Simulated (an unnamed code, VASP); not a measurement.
# Cross-check of Mg (Magnesium) between VASP and the unnamed code

One calculation is typed for both programs; each brings its own data sets. How far apart do they land? The structure shown comes from an earlier run, which isn't shown and may have moved the atoms alone.

Program: the unnamed code. Level of theory: plane waves, with VASP 6.6.1 beside it; LDA. Results are calculated unless marked as measured.

**1. The structure**

Symmetry: P6_3/mmc, No. 194, hexagonal system. Conventional cell: a = 3.138 Å, b = 3.138 Å, c = 5.083 Å, α = 90.00°, β = 90.00°, γ = 120.00°. Mg has 12 Mg at 3.12 to 3.14 Å nearest.

Coordinates:

```cif
data_structure
_symmetry_space_group_name_H-M 'P 1'
_symmetry_Int_Tables_number 1
_cell_length_a 3.1384
_cell_length_b 3.1384
_cell_length_c 5.0831
_cell_angle_alpha 90.000
_cell_angle_beta 90.000
_cell_angle_gamma 120.000
_cell_volume 43.36
loop_
_atom_site_label
_atom_site_type_symbol
_atom_site_fract_x
_atom_site_fract_y
_atom_site_fract_z
_atom_site_occupancy
Mg1 Mg 0.33333 0.66667 0.25000 1
Mg2 Mg 0.66667 0.33333 0.75000 1
```

**2. The unnamed code: elastic constants, LDA**

The unnamed code runs on its default PAW (the set named soft_2) files.

Elastic constants are differences of stresses under small strains, so they test the stress and the mesh.

Input file input.yaml:

```yaml
crystal:
  lattice:
    - [3.1384367922, 0.0, 0.0]
    - [-1.5692183961, 2.7179659902, 0.0]
    - [0.0, 0.0, 5.0831492487]
  atoms:
    - { symbol: Mg, position: [0.3333333333, 0.6666666667, 0.25] }
    - { symbol: Mg, position: [0.6666666667, 0.3333333333, 0.75] }
kpoints:
  mp_grid: { grid: [9, 9, 4] }
hamiltonian:
  xc: lda
scf:
  occupations: { method: gaussian, width: 0.1 }
output:
  forces: true
  stress: true
  eigenvalues: true
basis:
  ecutwfc: 260.0
elastic:
  mode: relaxed_ion
  amplitude: 0.01
```

Command:

```bash
dft run input.yaml --threads 8 --pin off --max-ram 14336MiB --backend cpu --events-out ev --progress --plain --runs-dir out
```

Numbers of over 12 decimals in the logs are rounded to 6 here.

Output:

```text
Warning: basis.ecutwfc = 260 eV is below the records' recommended 420 eV, and the density's cutoff is lower with it unless basis.ecutrho_ratio is high enough to keep the records' density cutoff: compare with a run at a higher cutoff
Engine: dft, x86_64-unknown-linux-gnu
Pseudopotentials: kind: paw
Pseudopotential: Mg, paw, valence charge 10, recommended cutoff 420 eV (normal), Mg.paw
Functional definition: SPW92
  exchange = slater_x
  correlation = pw_c
Crystal: 2 atoms, lattice volume = 43.360 Å³
Basis set: ecut = 260 eV, 391 PW (Γ)
Bands: 14, of which v1, the nominal top of the filled ones, is band 10 counted from 1 (9 counted from 0)
Symmetry: 24 space group operations
Space group: P63/mmc (ITA 194), of the structure as read, at distance tolerance 3.5e-5 Å
k-points: 36 of 324
Non-local potential: Mg, projectors of the file, l = 0: 3, l = 1: 2, l = 2: 1
PAW form: soft (Blöchl's): semilocal exchange-correlation on the pseudo side does not see the compensation charge
PAW frozen core: Mg, regenerated for the run's functional, and the local potential with it (the file was generated under x = pbe(κ = 0.804, μ = 0.219515), c = pbe(β = 0.066725))
PAW one-centre angular grid: Mg, 110 points (default); XC on 64 Gauss nodes
Initial density: superposition of atomic densities (neutral atoms: chi_scale 0, normalization atom), corrected by the library's trained network
Initial wavefunctions: pseudopotential atomic-orbital guess
Functional: x = slater, c = lda
SCF iter   1: F=—  HF=-3802.960563 eV  |F-HF|=—  |Δ(HF+E_count)|=         —  Δρ=1.04e-2  dr2=1.29e-2  ethr=1.77e-3  ⟨swp⟩=5.0  Hψ=2545  notcnv=0
preconditioner: auto → none  [insulator: Δε(μ)=0.187 eV  Ē_g=7.131 eV  σ=0.100 eV  W_gap=0.56  n_scr=8 (ndim 8)  ℏωp=11.3 eV  f_vac=0.000  D(μ)=0.97/eV (n_scr^D=2)  ε∞_Penn≈3.5]
SCF iter   2: F=—  HF=-3802.941213 eV  |F-HF|=—  |Δ(HF+E_count)|=   1.94e-2  Δρ=2.96e-3  dr2=1.24e-3  ethr=6.44e-5  ⟨swp⟩=2.0  Hψ=1146  notcnv=0
SCF iter   3: F=—  HF=-3802.939967 eV  |F-HF|=—  |Δ(HF+E_count)|=   1.25e-3  Δρ=4.14e-4  dr2=6.28e-5  ethr=6.20e-6  ⟨swp⟩=2.0  Hψ=791  notcnv=0
SCF iter   4: F=—  HF=-3802.939949 eV  |F-HF|=—  |Δ(HF+E_count)|=   1.83e-5  Δρ=1.39e-5  dr2=4.79e-8  ethr=3.14e-7  ⟨swp⟩=1.6  Hψ=538  notcnv=0
SCF iter   5: F=—  HF=-3802.939949 eV  |F-HF|=—  |Δ(HF+E_count)|=   5.29e-7  Δρ=1.32e-6  dr2=3.84e-10  ethr=2.40e-10  ⟨swp⟩=1.8  Hψ=559  notcnv=0
SCF iter   6: F=—  HF=-3802.939949 eV  |F-HF|=—  |Δ(HF+E_count)|=  2.09e-10  Δρ=6.61e-8  dr2=1.55e-12  ethr=1.92e-12  ⟨swp⟩=1.9  Hψ=573  notcnv=0
SCF iter   7: F=-3802.939949 eV  HF=-3802.939949 eV  |F-HF|=4.55e-13  |Δ(HF+E_count)|=  4.55e-13  Δρ=4.26e-9  dr2=1.04e-14  ethr=1.00e-12  ⟨swp⟩=4.1  Hψ=1663  notcnv=0
SCF 1 converged in 7 iterations: F = -3802.939949 eV  dr2 = 1.04e-14
  greatest PAW one-centre occupation: 1.003 electrons in one spin orbital (limit 2), on the Mg atom at site 1 (counted from 0), in its partial waves of l = 1
Crystal: 2 atoms, lattice volume = 42.493 Å³
Basis set: ecut = 260 eV, 387 PW (Γ)
Symmetry: 8 space group operations
k-points: 75 of 324
Initial density: handed on by an earlier stage of this run
Initial wavefunctions: pseudopotential atomic-orbital guess (no wavefunctions were taken with the density)
iter 1 solved again at ethr=8.39e-4 eV; its pass at ethr=3.10e-3 eV (dr2=1.68e-1 eV) is discarded
SCF iter   1: F=—  HF=-3802.948631 eV  |F-HF|=—  |Δ(HF+E_count)|=         —  Δρ=4.05e-2  dr2=1.68e-1  ethr=8.39e-4  ⟨swp⟩=1.0  Hψ=6543  notcnv=0
preconditioner: auto → none  [metal: Δε(μ)=0.049 eV  Ē_g=7.232 eV  σ=0.100 eV  W_gap=0.26  n_scr=8 (ndim 8)  ℏωp=11.4 eV  f_vac=0.000  D(μ)=1.11/eV (n_scr^D=2)]
SCF iter   2: F=—  HF=-3802.930390 eV  |F-HF|=—  |Δ(HF+E_count)|=   1.82e-2  Δρ=1.78e-2  dr2=2.88e-2  ethr=8.38e-4  ⟨swp⟩=3.0  Hψ=1878  notcnv=0
SCF iter   3: F=—  HF=-3802.935056 eV  |F-HF|=—  |Δ(HF+E_count)|=   4.67e-3  Δρ=2.19e-3  dr2=3.83e-4  ethr=1.44e-4  ⟨swp⟩=2.1  Hψ=1262  notcnv=0
SCF iter   4: F=—  HF=-3802.935288 eV  |F-HF|=—  |Δ(HF+E_count)|=   2.31e-4  Δρ=1.07e-4  dr2=2.80e-6  ethr=1.92e-6  ⟨swp⟩=1.5  Hψ=1390  notcnv=0
SCF iter   5: F=—  HF=-3802.935290 eV  |F-HF|=—  |Δ(HF+E_count)|=   1.96e-6  Δρ=2.23e-6  dr2=1.09e-9  ethr=1.40e-8  ⟨swp⟩=1.2  Hψ=1079  notcnv=0
SCF iter   6: F=—  HF=-3802.935290 eV  |F-HF|=—  |Δ(HF+E_count)|=   2.83e-7  Δρ=3.92e-7  dr2=2.96e-11  ethr=5.46e-12  ⟨swp⟩=2.4  Hψ=1848  notcnv=0
SCF iter   7: F=-3802.935290 eV  HF=-3802.935290 eV  |F-HF|=1.36e-12  |Δ(HF+E_count)|=  2.27e-12  Δρ=1.40e-8  dr2=5.04e-14  ethr=1.00e-12  ⟨swp⟩=3.0  Hψ=4226  notcnv=0
SCF 2 converged in 7 iterations: F = -3802.935290 eV  dr2 = 5.04e-14
relax step   1: F+E_penalty+E_count = -3802.93528956 eV  Δ(F+E_penalty+E_count) = +0.000e0 eV  max|allowed force component| = 1.907e-2 eV/Å  Δτ_max = 0.0000 Å  (7 SCF iters, accepted)
[...]
relax step   2: F+E_penalty+E_count = -3802.93837081 eV  Δ(F+E_penalty+E_count) = -2.445e-6 eV  max|allowed force component| = 1.394e-4 eV/Å  Δτ_max = 0.0013 Å  (6 SCF iters, accepted)
[...]
relax step   3: F+E_penalty+E_count = -3802.93837081 eV  Δ(F+E_penalty+E_count) = -3.315e-9 eV  max|allowed force component| = 1.856e-7 eV/Å  Δτ_max = 0.0000 Å  (4 SCF iters, accepted)
iter 1 solved again at ethr=1.00e-12 eV; its pass at ethr=3.10e-3 eV (dr2=6.17e-14 eV) is discarded
SCF iter   1: F=—  HF=-3802.938371 eV  |F-HF|=—  |Δ(HF+E_count)|=         —  Δρ=2.41e-8  dr2=6.50e-14  ethr=1.00e-12  ⟨swp⟩=1.0  Hψ=7711  notcnv=0
SCF iter   2: F=-3802.938371 eV  HF=-3802.938371 eV  |F-HF|=9.09e-13  |Δ(HF+E_count)|=  1.36e-12  Δρ=1.17e-8  dr2=1.52e-14  ethr=1.00e-12  ⟨swp⟩=4.0  Hψ=3978  notcnv=0
SCF 38 converged in 2 iterations: F = -3802.938371 eV  dr2 = 1.52e-14
WARN: the elastic stencil's two pairs of strained cells disagree: C11 (strain 11) reads 71.23 GPa from the cells at ±δ and 74.37 from those at ±2δ, which the stencil makes 70.18; C33 (strain 33) reads 85.38 GPa from the cells at ±δ and 88.48 from those at ±2δ, which the stencil makes 84.34; C44 (strain 23) reads 30.95 GPa from the cells at ±δ and 25.59 from those at ±2δ, which the stencil makes 32.74; the limit is 2  [...]
SCF converged after 7 iterations
Free energy (F): -3802.939949 eV
Harris-Foulkes:  -3802.939949 eV  (|F-HF|=4.55e-13)
Internal energy: -3802.935030 eV  (E = F + TS)
E sigma→0 (E₀):  -3802.937490 eV
Entropy (-TS):   -0.004919 eV (-2.460 meV/atom)
Fermi energy:    5.815884 eV
--- Per-component energies (eV) ---
  E_band       = -707.840314
  E_kinetic    = 153.517408
  E_local      = -3194.466725  (includes V_loc(G=0)·N_el)
  E_nonlocal   = 192.298400
  E_hartree    = 1137.629597
  E_xc         = -57.128630
  E_vxc        = -74.273682  (∫ρ·V_xc dr)
  E_paw        = -543.614100  (= ΣΔE_a)
  E_vpaw       = -60.174924  (= ΣTr[D̂ρ^β])
  E_aug_tail   = 0.000017  (compensation charges beyond the density's cutoff)
  E_ewald      = -1491.471956
  E_core_change = 0.300959  (= ΣΔE_core)
  E_smearing   = -0.004919  (= −TS)
  E_closure    = -0.000000  (closes the sum)
  Σ components = -3802.939949   (vs F -3802.939949, Δ=0.00e0)
--- Forces (eV/Å), atoms counted from 1 ---
  atom   1  Mg     0.00000000     0.00000000     0.00000000
  atom   2  Mg    -0.00000000    -0.00000000    -0.00000000
  max |Σ_I F_I| component: 9.25e-18 eV/Å
--- Stress (GPa, compression-positive) ---
       -0.045120      -0.000000       0.000000
        0.000000      -0.045120       0.000000
        0.000000       0.000000      -0.024336
  P = ⅓ Tr σ = -0.0382 GPa (-0.382 kbar)
--- Band table (eV; the first three rows and the last of 36) ---
  k-point 0: bands = [... 6 lower, -36.8326, -36.8326, -1.2311, 4.2069, 4.6861, 17.1426, 17.1426, 17.2904]
  k-point 1: bands = [... 6 lower, -36.8341, -36.8341, -0.8661, 1.9954, 7.5199, 15.2444, 17.4156, 17.4156]
  k-point 2: bands = [... 6 lower, -36.8462, -36.8462, 0.2190, 0.2190, 11.1555, 11.1555, 17.8982, 17.8982]
  k-point 35: bands = [... 6 lower, -36.8549, -36.8549, 6.1288, 6.1288, 6.6118, 6.6118, 7.5550, 7.5550]
--- Elastic constants: 3 strain directions × 4 members + reference (group order 24) ---
  dense FFT box of the reference and of every strained cell: 18×18×30
  strains applied: 11, 33, 23; error gains: componentwise 1.00 (the most a stress slope's error grows in a printed constant), spectral 1.41 (1 for all six strains in a standard setting)
  C = ∂σ_k/∂η_j (tension-positive GPa; Voigt order 11 22 33 23 13 12):
        70.181     22.318     22.766     -0.000     -0.000     -0.000
        22.318     70.181     22.766      0.000      0.000     -0.000
        21.792     21.792     84.343      0.000      0.000     -0.000
        -0.000      0.000     -0.000     32.741      0.000     -0.000
        -0.000      0.000     -0.000      0.000     32.741     -0.000
         0.000     -0.000     -0.000     -0.000     -0.000     23.932
  reference stress σ⁰ (GPa):      0.045      0.045      0.024     -0.000     -0.000     -0.000
  C* (energy form; C + prestress term) asymmetry max|C*_kj − C*_jk| = 9.947e-1 GPa — a small one proves nothing (zero by symmetry where the batch's group is 432, −43m or m−3m); a large one is finite-difference/SCF noise where every solve meets its electron count
  moduli (Voigt/Reuss/Hill, GPa): K = 39.83/39.57/39.70   G = 28.40/27.82/28.11   E = 68.23   ν = 0.214
  mechanically stable: yes (min eigenvalue of sym C = 23.93 GPa)
  strain η (Voigt 11):  stress-route row diagonal C_11 = 70.18 GPa, energy-path curvature d²(F+E_count+ΔE)/dδ²/Ω₀ = 57.39 GPa
    cells at ±δ against ±2δ: C11 71.23 and 74.37 GPa, apart by 4.48 % of the column's largest entry
         δ    σ_11 (GPa)             F (eV)   n_scf  n_hpsi   n_pw
    -2.000e-2      -1.3004       -3802.9355323       2   10247    417   relax 5 steps, max|allowed force component| 2.58e-8 eV/Å
    -1.000e-2      -0.6139       -3802.9399642       2   10164    423   relax 3 steps, max|allowed force component| 3.55e-6 eV/Å
     1.000e-2       0.8107       -3802.9382953       2   10157    432   relax 3 steps, max|allowed force component| 4.55e-6 eV/Å
     2.000e-2       1.6746       -3802.9370064       2   10431    436   relax 2 steps, max|allowed force component| 7.80e-6 eV/Å
  strain η (Voigt 33):  stress-route row diagonal C_33 = 84.34 GPa, energy-path curvature d²(F+E_count+ΔE)/dδ²/Ω₀ = 93.66 GPa
    cells at ±δ against ±2δ: C33 85.38 and 88.48 GPa, apart by 3.67 % of the column's largest entry
         δ    σ_33 (GPa)             F (eV)   n_scf  n_hpsi   n_pw
    -2.000e-2      -1.7169       -3802.9348120       6    8650    418   relax 0 steps, max|allowed force component| 3.70e-17 eV/Å
    -1.000e-2      -0.8014       -3802.9412908       5   10252    424   relax 0 steps, max|allowed force component| 4.16e-17 eV/Å
     1.000e-2       0.9061       -3802.9367545       5   10317    426   relax 0 steps, max|allowed force component| 1.85e-17 eV/Å
     2.000e-2       1.8222       -3802.9331997       6    8333    434   relax 0 steps, max|allowed force component| 1.85e-17 eV/Å
  strain η (Voigt 23):  stress-route row diagonal C_44 = 32.74 GPa, energy-path curvature d²(F+E_count+ΔE)/dδ²/Ω₀ = 33.25 GPa
    cells at ±δ against ±2δ: C44 30.95 and 25.59 GPa, apart by 16.37 % of the column's largest entry
         δ    σ_23 (GPa)             F (eV)   n_scf  n_hpsi   n_pw
    -2.000e-2      -0.5119       -3802.9383708       2   12978    424   relax 4 steps, max|allowed force component| 4.29e-5 eV/Å
    -1.000e-2      -0.3095       -3802.9394852       2   12950    426   relax 2 steps, max|allowed force component| 3.01e-5 eV/Å
     1.000e-2       0.3095       -3802.9394852       2   12951    426   relax 3 steps, max|allowed force component| 1.79e-6 eV/Å
     2.000e-2       0.5119       -3802.9383708       2   13015    424   relax 3 steps, max|allowed force component| 1.86e-7 eV/Å
```

Wall time 14 s (8 threads of Intel Xeon at 2.70GHz, shared host); peak memory 0.33 GiB.

(Continued in part 2 of 2.)

[Lines on the potential files, build, host, timing and source positions are cut from VASP's logs without a mark.]

[Logs are printed without paths, hosts, clocks, repeated set-up lines and the standing remarks that a program may print on its own settings, such as how far it seeks lower states.]

[Hosts, paths, dates, database ids (printed as entryN), source tags and the programs' standing remarks are cut or masked in the printed files.]

[VASP runs that did not converge can be left out without a line of their own.]
